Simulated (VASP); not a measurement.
# Sn4Pd (Ccce) in VASP: single point with PBEsol

Aim: the single point of Sn4Pd with PBEsol.

All numbers are computed with VASP 6.6.1; they aren't measurements. Logs are shortened: lines on timing, memory, paths and dates and some standing lists are left out, and cuts for length are marked.

## Step 1: The cell of the first run

The structure is orthorhombic, space group Ccce (No. 68). Conventional cell: a = 6.442 Å, b = 11.437 Å, c = 6.396 Å, α = 90.00°, β = 90.00°, γ = 90.00°. Sn (site symmetry 1) has 2 Pd at 2.78 to 2.80 Å and 10 Sn at 3.03 to 3.72 Å within 3.8 Å. Within 3.7 Å of Pd (site symmetry 222) lie 8 Sn at 2.78 to 2.80 Å.

## Step 2: Single point, PBEsol

INCAR

```
  PREC = Accurate
  ENCUT = 500
  EDIFF = 1E-6
  ISMEAR = 0
  SIGMA = 0.1
  LREAL = False
  LASPH = True
  NELM = 120
  ALGO = Normal
  ISIF = 2
  LWAVE = False
  LCHARG = False
  GGA = PS
  NBANDS = 77
  GGA_COMPAT = False
```

KPOINTS

```
Automatic mesh
0
Gamma
  6 6 6
```

POSCAR

```
Sn4Pd
1.0
    3.2208029724     -5.7184155272      0.0000000000
    3.2208029724      5.7184155272      0.0000000000
    0.0000000000      0.0000000000      6.3962173392
Sn Pd
8 2
Direct
    0.9574709204      0.7056800485      0.8302262077
    0.0425290796      0.2943199515      0.8302262077
    0.7056800485      0.9574709204      0.1697737923
    0.2943199515      0.0425290796      0.1697737923
    0.5425290796      0.7943199515      0.6697737923
    0.4574709204      0.2056800485      0.6697737923
    0.7943199515      0.5425290796      0.3302262077
    0.2056800485      0.4574709204      0.3302262077
    0.5000000000      0.5000000000      0.0000000000
    0.0000000000      0.0000000000      0.5000000000
```

Potentials or basis: VASP PAW PBE potentials, release 64 (Sn_d, Pd).

Started as:

```sh
> cat potpaw_PBE.64/Sn_d/POTCAR potpaw_PBE.64/Pd/POTCAR > POTCAR
> mpirun -np 1 vasp_std > vasp.out
```

OUTCAR:

```text
PREC = Accurate
   ENCUT = 500
   EDIFF = 1E-6
   ISMEAR = 0
   LREAL = False
   LASPH = True
   NELM = 120
   ISIF = 2
   GGA = PS

 ion  position               nearest neighbor table
   1  0.957  0.706  0.830-  10 2.78   9 2.80   2 3.03   4 3.07   5 3.23   7 3.37   7 3.37   6 3.38
                             6 3.38   2 3.61   3 3.61   5 3.72
   2  0.043  0.294  0.830-  10 2.78   9 2.80   1 3.03   3 3.07   6 3.23   8 3.37   8 3.37   5 3.38
                             5 3.38   1 3.61   4 3.61   6 3.72
   3  0.706  0.957  0.170-  10 2.78   9 2.80   4 3.03   2 3.07   7 3.23   5 3.37   5 3.37   8 3.38
                             8 3.38   4 3.61   1 3.61   7 3.72
   4  0.294  0.043  0.170-  10 2.78   9 2.80   3 3.03   1 3.07   8 3.23   6 3.37   6 3.37   7 3.38
                             7 3.38   3 3.61   2 3.61   8 3.72
   5  0.543  0.794  0.670-   9 2.78  10 2.80   6 3.03   8 3.07   1 3.23   3 3.37   3 3.37   2 3.38
                             2 3.38   6 3.61   7 3.61   1 3.72
   6  0.457  0.206  0.670-   9 2.78  10 2.80   5 3.03   7 3.07   2 3.23   4 3.37   4 3.37   1 3.38
                             1 3.38   5 3.61   8 3.61   2 3.72
   7  0.794  0.543  0.330-   9 2.78  10 2.80   8 3.03   6 3.07   3 3.23   1 3.37   1 3.37   4 3.38
                             4 3.38   8 3.61   5 3.61   3 3.72
   8  0.206  0.457  0.330-   9 2.78  10 2.80   7 3.03   5 3.07   4 3.23   2 3.37   2 3.37   3 3.38
                             3 3.38   7 3.61   6 3.61   4 3.72
   9  0.500  0.500  0.000-   5 2.78   6 2.78   7 2.78   8 2.78   1 2.80   2 2.80   3 2.80   4 2.80

  10  0.000  0.000  0.500-   1 2.78   2 2.78   3 2.78   4 2.78   5 2.80   6 2.80   7 2.80   8 2.80

  LATTYP: Found a base centered orthorhombic cell.
 ALAT       =     6.4416059448
 B/A-ratio  =     1.7754626955
 C/A-ratio  =     0.9929538370

  Lattice vectors:

 A1 = (   3.2208029724,  -5.7184155272,   0.0000000000)
 A2 = (   3.2208029724,   5.7184155272,   0.0000000000)
 A3 = (   0.0000000000,   0.0000000000,   6.3962173392)

Analysis of symmetry for initial positions (statically):
=====================================================================
 Subroutine PRICEL returns:
 Original cell was already a primitive cell.

 Routine SETGRP: Setting up the symmetry group for a
 base centered orthorhombic supercell.

 Subroutine GETGRP returns: Found  8 space group operations
 (whereof  4 operations were pure point group operations)
 out of a pool of  8 trial point group operations.

The static configuration has the point symmetry D_2 .
 The point group associated with its full space group is D_2h.

Analysis of symmetry for dynamics (positions and initial velocities):
=====================================================================
 Subroutine PRICEL returns:
 Original cell was already a primitive cell.

 Routine SETGRP: Setting up the symmetry group for a
 base centered orthorhombic supercell.

 Subroutine GETGRP returns: Found  8 space group operations
 (whereof  4 operations were pure point group operations)
 out of a pool of  8 trial point group operations.

The dynamic configuration has the point symmetry D_2 .
 The point group associated with its full space group is D_2h.

 Subroutine INISYM returns: Found  8 space group operations
 (whereof  4 operations are pure point group operations),
 and found     1 'primitive' translations

----------------------------------------------------------------------------------------

                                     Primitive cell

  volume of cell :     235.6097

  direct lattice vectors                    reciprocal lattice vectors
     3.220802972 -5.718415527  0.000000000     0.155240791 -0.087436808  0.000000000
     3.220802972  5.718415527  0.000000000     0.155240791  0.087436808  0.000000000
     0.000000000  0.000000000  6.396217339     0.000000000  0.000000000  0.156342405

  length of vectors
     6.563066961  6.563066961  6.396217339     0.178170981  0.178170981  0.156342405

  position of ions in fractional coordinates (direct lattice)
     0.957470920  0.705680048  0.830226208
     0.042529080  0.294319952  0.830226208
     0.705680048  0.957470920  0.169773792
     0.294319952  0.042529080  0.169773792
     0.542529080  0.794319952  0.669773792
     0.457470920  0.205680048  0.669773792
     0.794319952  0.542529080  0.330226208
     0.205680048  0.457470920  0.330226208
     0.500000000  0.500000000  0.000000000
     0.000000000  0.000000000  0.500000000

  ion indices of the primitive-cell ions
   primitive index   ion index
                 1           1
                 2           2
                 3           3
                 4           4
                 5           5
                 6           6
                 7           7
                 8           8
                 9           9
                10          10

----------------------------------------------------------------------------------------

 KPOINTS: Automatic mesh

Automatic generation of k-mesh.
 Grid dimensions read from file:
 generate k-points for:    6    6    6

 Generating k-lattice:

  Cartesian coordinates                     Fractional coordinates (reciprocal lattice)
     0.025873465 -0.014572801  0.000000000     0.166666667  0.000000000  0.000000000
     0.025873465  0.014572801  0.000000000     0.000000000  0.166666667  0.000000000
     0.000000000  0.000000000  0.026057067     0.000000000  0.000000000  0.166666667

  Length of vectors
     0.029695163  0.029695163  0.026057067

  Shift w.r.t. Gamma in fractional coordinates (k-lattice)
     0.000000000  0.000000000  0.000000000

 Subroutine IBZKPT returns following result:
 ===========================================

 Found     52 irreducible k-points:

 Following reciprocal coordinates:
            Coordinates               Weight
  0.000000  0.000000  0.000000      1.000000
  0.166667 -0.000000  0.000000      4.000000
  0.333333 -0.000000  0.000000      4.000000
  0.500000 -0.000000  0.000000      2.000000
  0.166667  0.166667  0.000000      2.000000
  0.333333  0.166667  0.000000      4.000000
[... 16 lines left out ...]
  0.333333  0.333333  0.166667      4.000000
  0.500000  0.333333  0.166667      8.000000
 [... further k-points ...]
   k-points           NKPTS =     52   k-points in BZ     NKDIM =     52   number of bands    NBANDS=     77
   number of dos      NEDOS =    301   number of ions     NIONS =     10
   total plane-waves  NPLWV = 110592
   dimension x,y,z NGX =    48 NGY =   48 NGZ =   48
   dimension x,y,z NGXF=    96 NGYF=   96 NGZF=   96
   ions per type =               8   2
   NGX,Y,Z   is equivalent  to a cutoff of  12.16, 12.16, 12.48 a.u.
   NGXF,Y,Z  is equivalent  to a cutoff of  24.32, 24.32, 24.95 a.u.
 SYSTEM =  unknown system
   PREC   = accura    normal or accurate (medium, high low for compatibility)
   ISTART =      0    job   : 0-new  1-cont  2-samecut
   ICHARG =      2    charge: 1-file 2-atom 10-const
   ISPIN  =      1    spin polarized calculation?
   LNONCOLLINEAR =      F non collinear calculations
   LSORBIT =      F    spin-orbit coupling
   LASPH  =      T    aspherical Exc in radial PAW
   ENCUT  =  500.0 eV  36.75 Ry    6.06 a.u.  11.97 11.97 11.66*2*pi/ulx,y,z
   NELM   =    120;   NELMIN=  2; NELMDL= -5     # of ELM steps
   EDIFF  = 0.1E-05   stopping-criterion for ELM
   LREAL  =      F    real-space projection
[... 7 lines left out ...]
   TEBEG  =    0.0;   TEEND  =   0.0 temperature during run
   PSTRESS=    0.0 pullay stress
   NELECT =     132.0000    total number of electrons
   NUPDOWN=      -1.0000    fix difference up-down
   EMIN   =  10.00;   EMAX   =-10.00  energy-range for DOS
   EFERMI =   0.00;   METHOD = LEGACY
   ISMEAR =     0;   SIGMA  =   0.10  broadening in eV -4-tet -1-fermi 0-gaus
   EFERMI_NEDOS =   21; number of points for ismear=-14 and -15
   IALGO  =     38    algorithm
   IMIX   =      4    mixing-type and parameters
     AMIX     =   0.40;   BMIX     =  1.00
     AMIX_MAG =   1.60;   BMIX_MAG =  1.00
  volume/ion in A,a.u.               =      23.56       159.00
  Fermi-wavevector in a.u.,A,eV,Ry     =   1.349590  2.550355 24.781551  1.821393
  Thomas-Fermi vector in A             =   2.477164
   LORBIT       =      0    0 simple, 1 ext, 2 COOP (PROOUT), +10 PAW based schemes
   GGA     = PS    functional components
   LHFCALC =     F    Hartree Fock is set to
   AEXX    =    0.0000 exact exchange contribution
   IVDW    =     0    specifies the selected vdW correction
   LEPSILON=     F    determine dielectric tensor
   LRPA    =     F    only Hartree local field effects (RPA)
 non-spin polarized calculation
 Gauss-broadening in eV      SIGMA  =   0.10
  energy-cutoff  :      500.00
  volume of cell :      235.61
 maximum number of plane-waves:      6012
   NGX = 23   NGY = 23   NGZ = 23

 number of electron     131.9999993 magnetization

 Free energy of the ion-electron system (eV)
  ---------------------------------------------------
  ext. energy  EPLUGINS =         0.00000000
  ---------------------------------------------------
  free energy    TOTEN  =       -48.76855865 eV

  energy without entropy =      -48.75141808  energy(sigma->0) =      -48.75998836

 E-fermi :   8.7250     XC(G=0): -11.0227

 val. band max:        8.7104550235   @ k =   0.3333  -0.0000   0.0000
 cond. band min:       8.7381896481   @ k =  -0.1667   0.1667   0.1667
 fundamental gap:      0.0277346245
 Fermi energy:         8.7250169974

 k-point     1 :       0.0000    0.0000    0.0000
  band No.  band energies     occupation
      1     -12.7663      2.00000
      2     -12.7632      2.00000
      3     -12.7435      2.00000
      4     -12.7173      2.00000
      5     -12.7016      2.00000
      6     -12.7003      2.00000
[... 69 lines left out ...]
     76      13.8638      0.00000
     77      13.9449      0.00000
[... 1838 lines left out ...]
     76      12.6584      0.00000
     77      12.8142      0.00000

 [... further k-points ...]

------------------------ aborting loop because EDIFF is reached ----------------------------------------

  FORCE on cell =-STRESS in cart. coord.  units (eV):
  Direction    XX          YY          ZZ          XY          YZ          ZX
  --------------------------------------------------------------------------------------
  -------------------------------------------------------------------------------------
  Total       -0.0586822     -0.1141126     -0.0538177      0.0000000      0.0000000      0.0000000
  in kB       -0.3990467     -0.7759813     -0.3659675      0.0000000      0.0000000      0.0000000
  external PRESSURE =      -0.5136652 kB  Pullay stress =       0.0000000 kB

 VOLUME and BASIS-vectors are now :
 -----------------------------------------------------------------------------
  energy-cutoff  :      500.00
  volume of cell :      235.61
      direct lattice vectors                 reciprocal lattice vectors
     3.220802972 -5.718415527  0.000000000     0.155240791 -0.087436808  0.000000000
     3.220802972  5.718415527  0.000000000     0.155240791  0.087436808  0.000000000
     0.000000000  0.000000000  6.396217339     0.000000000  0.000000000  0.156342405

 POSITION                                       TOTAL-FORCE (eV/Angst)
 -----------------------------------------------------------------------------------
      5.35668     -1.43984      5.31031         0.002073     -0.001903      0.002240
      1.08492      1.43984      5.31031        -0.002073      0.001903      0.002240
      5.35668      1.43984      1.08591         0.002073      0.001903     -0.002240
      1.08492     -1.43984      1.08591        -0.002073     -0.001903     -0.002240
      4.30573      1.43984      4.28402        -0.002073      0.001903     -0.002240
      2.13588     -1.43984      4.28402         0.002073     -0.001903     -0.002240
      4.30573     -1.43984      2.11220        -0.002073     -0.001903      0.002240
      2.13588      1.43984      2.11220         0.002073      0.001903      0.002240
      3.22080      0.00000      0.00000        -0.000000      0.000000      0.000000
      0.00000      0.00000      3.19811        -0.000000      0.000000      0.000000
 -----------------------------------------------------------------------------------
    total drift:                                0.000000     -0.000000      0.000000

  FREE ENERGIE OF THE ION-ELECTRON SYSTEM (eV)
  ---------------------------------------------------
  free  energy   TOTEN  =       -48.7685586471 eV

  energy  without entropy=      -48.7514180773  energy(sigma->0) =      -48.75998836
```

Wall time 13 min (1 thread of Intel Xeon Platinum 8488C (Sapphire Rapids), shared host); peak memory 0.76 GiB.

What came out:

| Quantity | Value |
| --- | --- |
| Free energy | -48.7686 eV |
| Pressure | -0.1 GPa |
| Largest force | 0.004 eV/Å |
| Band gap on the k mesh | zero (bands 66 and 67 overlap by 0.86 eV) |

Forces in eV/Å, atoms in the order of the input:
```
Sn   0.002 -0.002  0.002
Sn  -0.002  0.002  0.002
Sn   0.002  0.002 -0.002
Sn  -0.002 -0.002 -0.002
Sn  -0.002  0.002 -0.002
Sn   0.002 -0.002 -0.002
Sn  -0.002 -0.002  0.002
Sn   0.002  0.002  0.002
Pd   0.000  0.000  0.000
Pd   0.000  0.000  0.000
```

Caveat: the PAW data sets were made with another functional, which shifts forces and pressure a little; spin-orbit coupling is left out, which moves the levels of the heavy elements.
